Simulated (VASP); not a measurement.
# TiPd3 (P1) in VASP: further runs, part 2 of 2

VASP 6.6.1. The steps go on from the part before.

## Step 3: Single point, PBEsol

This run uses another cell than the first one, of 14.59 Å³/atom, 0.995 times its volume.

INCAR reads:

```
  PREC = Accurate
  ENCUT = 520
  EDIFF = 1E-6
  ISMEAR = -1
  SIGMA = 0.1
  LREAL = F
  LASPH = T
  NELM = 80
  ALGO = Normal
  ISIF = 2
  LWAVE = F
  LCHARG = T
  GGA = PS
  LELF = T
  LVHAR = T
  NBANDS = 29
```

KPOINTS reads:

```
Automatic mesh
0
Gamma
  4 4 4
```

POSCAR reads:

```
TiPd3
1.0
    3.8374927760     -0.0279233054      0.0425887812
   -0.0279233054      3.8518787192      0.0259466109
    0.0425887812      0.0259466109      3.9492858308
Ti Pd
1 3
Direct
    0.9943500000      0.0013700000      0.9982500000
    0.9963900000      0.4975000000      0.5136600000
    0.4996400000      0.9959800000      0.4965300000
    0.5107100000      0.5031000000      0.9963000000
```

Potentials or basis: VASP PAW PBE potentials, release 64 (Ti_sv, Pd).

Command:

```
$ cat potpaw_PBE.64/Ti_sv/POTCAR potpaw_PBE.64/Pd/POTCAR > POTCAR
$ mpirun -np 1 vasp_std > vasp.out
```

OUTCAR:

```text
PREC = Accurate
   ENCUT = 520
   EDIFF = 1E-6
   ISMEAR = -1
   LREAL = F
   LASPH = T
   NELM = 80
   ISIF = 2
   GGA = PS

 ion  position               nearest neighbor table
   1  0.994  0.001  0.998-   4 2.65   2 2.69   4 2.70   3 2.70   3 2.74   2 2.74   4 2.75   3 2.77
                             4 2.78   3 2.79   2 2.79   2 2.81
   2  0.996  0.498  0.514-   4 2.64   1 2.69   3 2.70   3 2.70   3 2.73   1 2.74   3 2.75   4 2.77
                             1 2.79   4 2.80   4 2.81   1 2.81
   3  0.500  0.996  0.497-   2 2.70   2 2.70   1 2.70   4 2.72   2 2.73   1 2.74   2 2.75   4 2.76
[... 979 lines left out ...]
  -------------------------------------------------------------------------------------
  Total        0.1271950     -0.1288251     -1.1737025      0.6681385     -0.5325980     -1.0254353
  in kB        3.4916954     -3.5364457    -32.2199192     18.3414192    -14.6206245    -28.1497575
  external PRESSURE =     -10.7548898 kB  Pullay stress =       0.0000000 kB

 VOLUME and BASIS-vectors are now :
 -----------------------------------------------------------------------------
  energy-cutoff  :      520.00
  volume of cell :       58.36
      direct lattice vectors                 reciprocal lattice vectors
     3.837492776 -0.027923305  0.042588781     0.260632028  0.001908409 -0.002823173
    -0.027923305  3.851878719  0.025946611     0.001908409  0.259639037 -0.001726396
     0.042588781  0.025946611  3.949285831    -0.002823173 -0.001726396  0.253252125

 POSITION                                       TOTAL-FORCE (eV/Angst)
 -----------------------------------------------------------------------------------
      3.85829      0.00341      3.98476         0.140035     -0.012575      0.065577
      3.83162      1.90181      2.08393         0.414222     -0.007311     -0.509729
      1.91070      3.83533      2.00806        -0.076336      0.176593     -0.009441
      1.98823      1.94947      3.96948        -0.477920     -0.156707      0.453592
 -----------------------------------------------------------------------------------
    total drift:                               -0.000049      0.000087     -0.000370

  FREE ENERGIE OF THE ION-ELECTRON SYSTEM (eV)
  ---------------------------------------------------
  free  energy   TOTEN  =       -28.8616773670 eV

  energy  without entropy=      -28.8140351663  energy(sigma->0) =      -28.83785627
```

OSZICAR:

```text
N       E                     dE             d eps       ncg     rms          rms(c)
DAV:   1     0.371085139194E+03    0.37109E+03   -0.20848E+04  2088   0.158E+03
DAV:   2    -0.980742856310E+01   -0.38089E+03   -0.36368E+03  2173   0.409E+02
DAV:   3    -0.318785612868E+02   -0.22071E+02   -0.21402E+02  2560   0.985E+01
DAV:   4    -0.325932427485E+02   -0.71468E+00   -0.71197E+00  2684   0.155E+01
DAV:   5    -0.326134057557E+02   -0.20163E-01   -0.20161E-01  2535   0.255E+00    0.169E+01
DAV:   6    -0.300312900069E+02    0.25821E+01   -0.10628E+01  2215   0.312E+01    0.128E+01
DAV:   7    -0.297100057827E+02    0.32128E+00   -0.15786E+01  2483   0.302E+01    0.714E+00
DAV:   8    -0.289045072811E+02    0.80550E+00   -0.92351E-01  2354   0.944E+00    0.263E+00
DAV:   9    -0.289349508140E+02   -0.30444E-01   -0.59751E-01  3015   0.521E+00    0.247E+00
DAV:  10    -0.288646562550E+02    0.70295E-01   -0.15226E-01  2365   0.342E+00    0.559E-01
DAV:  11    -0.288627418209E+02    0.19144E-02   -0.49821E-03  2505   0.459E-01    0.304E-01
DAV:  12    -0.288623402331E+02    0.40159E-03   -0.92544E-04  2331   0.268E-01    0.230E-01
DAV:  13    -0.288616717036E+02    0.66853E-03   -0.14964E-03  2611   0.328E-01    0.291E-02
DAV:  14    -0.288616795058E+02   -0.78022E-05   -0.56827E-05  2316   0.563E-02    0.167E-02
DAV:  15    -0.288616774858E+02    0.20199E-05   -0.16175E-05  2486   0.293E-02    0.706E-03
DAV:  16    -0.288616773670E+02    0.11885E-06   -0.98468E-07  1342   0.110E-02
   1 F= -.28861677E+02 E0= -.28837856E+02  d E =-.476422E-01
```

stdout:

```text
POSCAR found type information on POSCAR TiPd
 POSCAR found :  2 types and       4 ions
 scaLAPACK will be used
 -----------------------------------------------------------------------------
|                                                                             |
|                                                                             |
|     You enforced a specific xc type in the INCAR file but a different       |
|     I HOPE YOU KNOW WHAT YOU ARE DOING!                                     |
|                                                                             |
 -----------------------------------------------------------------------------

 LDA part: xc-table for (Slater+PW92), standard interpolation
 POSCAR, INCAR and KPOINTS ok, starting setup
 FFT: planning ... GRIDC
 FFT: planning ... GRID_SOFT
 FFT: planning ... GRID
 WAVECAR not read
 entering main loop
```

It took 1.7 min on 1 thread of AMD EPYC 7R13, shared host; peak memory 0.17 GiB.

Results:

```yaml
Free_energy: -28.8617 eV
Pressure: -1.1 GPa
Largest_force: 0.677 eV/Å
Band_gap_on_the_k_mesh: none (metal or under the smearing width)
```

Forces on the atoms (eV/Å):
```
Ti   0.140 -0.013  0.066
Pd   0.414 -0.007 -0.510
Pd  -0.076  0.177 -0.009
Pd  -0.478 -0.157  0.454
```

Stress tensor (GPa, compression positive):
```
 0.35  1.83 -2.81
 1.83 -0.35 -1.46
-2.81 -1.46 -3.22
```

Levels at points of the mesh, in eV from the Fermi level:
```tsv
k point	band 18	band 19	band 20	band 21	band 22	band 23	band 24	band 25
(0.00, 0.00, 0.00)	-0.54	-0.50	-0.31	1.27	1.31	1.89	1.91	2.01
(0.50, 0.00, 0.00)	-2.29	-2.16	-1.52	-0.54	-0.04	0.04	0.67	0.82
(0.00, 0.50, 0.00)	-2.30	-2.24	-1.49	-0.54	-0.04	0.11	0.68	0.80
(0.50, 0.50, 0.00)	-2.56	-2.20	-1.97	-1.93	0.38	0.44	0.69	1.60
(0.00, 0.00, 0.50)	-2.28	-2.20	-1.35	-0.31	0.06	0.14	0.68	0.77
(0.50, 0.00, 0.50)	-2.59	-2.30	-2.06	-1.97	0.34	0.44	0.63	1.32
(0.00, 0.50, 0.50)	-2.66	-2.31	-2.07	-1.99	0.35	0.41	0.62	1.38
(0.50, 0.50, 0.50)	-0.81	-0.76	0.03	0.07	0.15	0.42	1.04	1.10
```

Caveat: the k mesh is coarse (spacing up to 0.41 Å⁻¹), so the values aren't converged; the PAW data sets were made with another functional, which shifts forces and pressure a little.

## Step 4: Single point, PBEsol

This run uses another cell than the first one, of 14.74 Å³/atom, 1.005 times its volume.

INCAR reads:

```
PREC = Accurate
ENCUT = 520
EDIFF = 1E-6
ISMEAR = -1
SIGMA = 0.1
LREAL = False
LASPH = True
NELM = 80
ALGO = Normal
ISIF = 2
LWAVE = False
LCHARG = False
GGA = PS
NBANDS = 29
```

KPOINTS reads:

```
regular mesh
0
Gamma
  4 4 4
```

POSCAR reads:

```
TiPd3
1.0
    3.8503058687     -0.0280165392      0.0427309818
   -0.0280165392      3.8647398454      0.0260332447
    0.0427309818      0.0260332447      3.9624721918
Ti Pd
1 3
Direct
    0.9943500000      0.0013700000      0.9982500000
    0.9963900000      0.4975000000      0.5136600000
    0.4996400000      0.9959800000      0.4965300000
    0.5107100000      0.5031000000      0.9963000000
```

Command:

```
$ cat potpaw_PBE.64/Ti_sv/POTCAR potpaw_PBE.64/Pd/POTCAR > POTCAR
$ mpirun -np 1 vasp_std > vasp.out
```

It took 1.8 min on 1 thread of AMD EPYC 7R13, shared host; peak memory 0.17 GiB.

The run converged. Its results:

- Free energy: -28.8545 eV
- Pressure: -3.1 GPa
- Largest force: 0.648 eV/Å
- Band gap on the k mesh: none (metal or under the smearing width)

Forces on the atoms (eV/Å):
```
Ti   0.128 -0.012  0.058
Pd   0.398 -0.007 -0.486
Pd  -0.071  0.170 -0.008
Pd  -0.455 -0.150  0.436
```

Stress tensor (GPa, compression positive):
```
-1.74  1.77 -2.72
 1.77 -2.43 -1.41
-2.72 -1.41 -5.22
```

Levels at points of the mesh, in eV from the Fermi level:
```
           k point  band 18  band 19  band 20  band 21  band 22  band 23  band 24  band 25
(0.00, 0.00, 0.00)    -0.54    -0.50    -0.32     1.25     1.28     1.86     1.87     1.98
(0.50, 0.00, 0.00)    -2.26    -2.13    -1.51    -0.54    -0.03     0.04     0.66     0.81
(0.00, 0.50, 0.00)    -2.27    -2.21    -1.48    -0.54    -0.04     0.11     0.67     0.79
(0.50, 0.50, 0.00)    -2.52    -2.18    -1.95    -1.90     0.38     0.43     0.69     1.57
(0.00, 0.00, 0.50)    -2.25    -2.17    -1.33    -0.32     0.06     0.14     0.68     0.76
(0.50, 0.00, 0.50)    -2.56    -2.27    -2.04    -1.94     0.33     0.43     0.62     1.30
(0.00, 0.50, 0.50)    -2.63    -2.29    -2.05    -1.96     0.35     0.41     0.61     1.35
(0.50, 0.50, 0.50)    -0.81    -0.76     0.04     0.08     0.17     0.43     1.02     1.08
```

Caveat: the k mesh is coarse (spacing up to 0.41 Å⁻¹), so the values aren't converged; the PAW data sets were made with another functional, which shifts forces and pressure a little.

## Step 5: Overview

```csv
cell,gap on the mesh (eV),pressure (GPa),largest force (eV/Å)
"P1, 14.66 Å³/atom",none,-2.2,0.67
"P1, 14.59 Å³/atom",none,-1.1,0.68
"P1, 14.74 Å³/atom",none,-3.1,0.65
```

Alike in all rows: task single point; level PBEsol; potentials or basis VASP PAW PBE potentials, release 64 (Ti_sv, Pd); no spin polarisation; k mesh 4 × 4 × 4; cutoff (eV) 520; smearing fermi-dirac 0.1 eV; the mesh is coarse, so values aren't converged.

Caveats: all runs use coarse meshes; the PAW data sets were made with another functional, which shifts forces and pressure a little.

Total energies depend on the potentials used, so only differences within one code and one set of settings carry meaning.
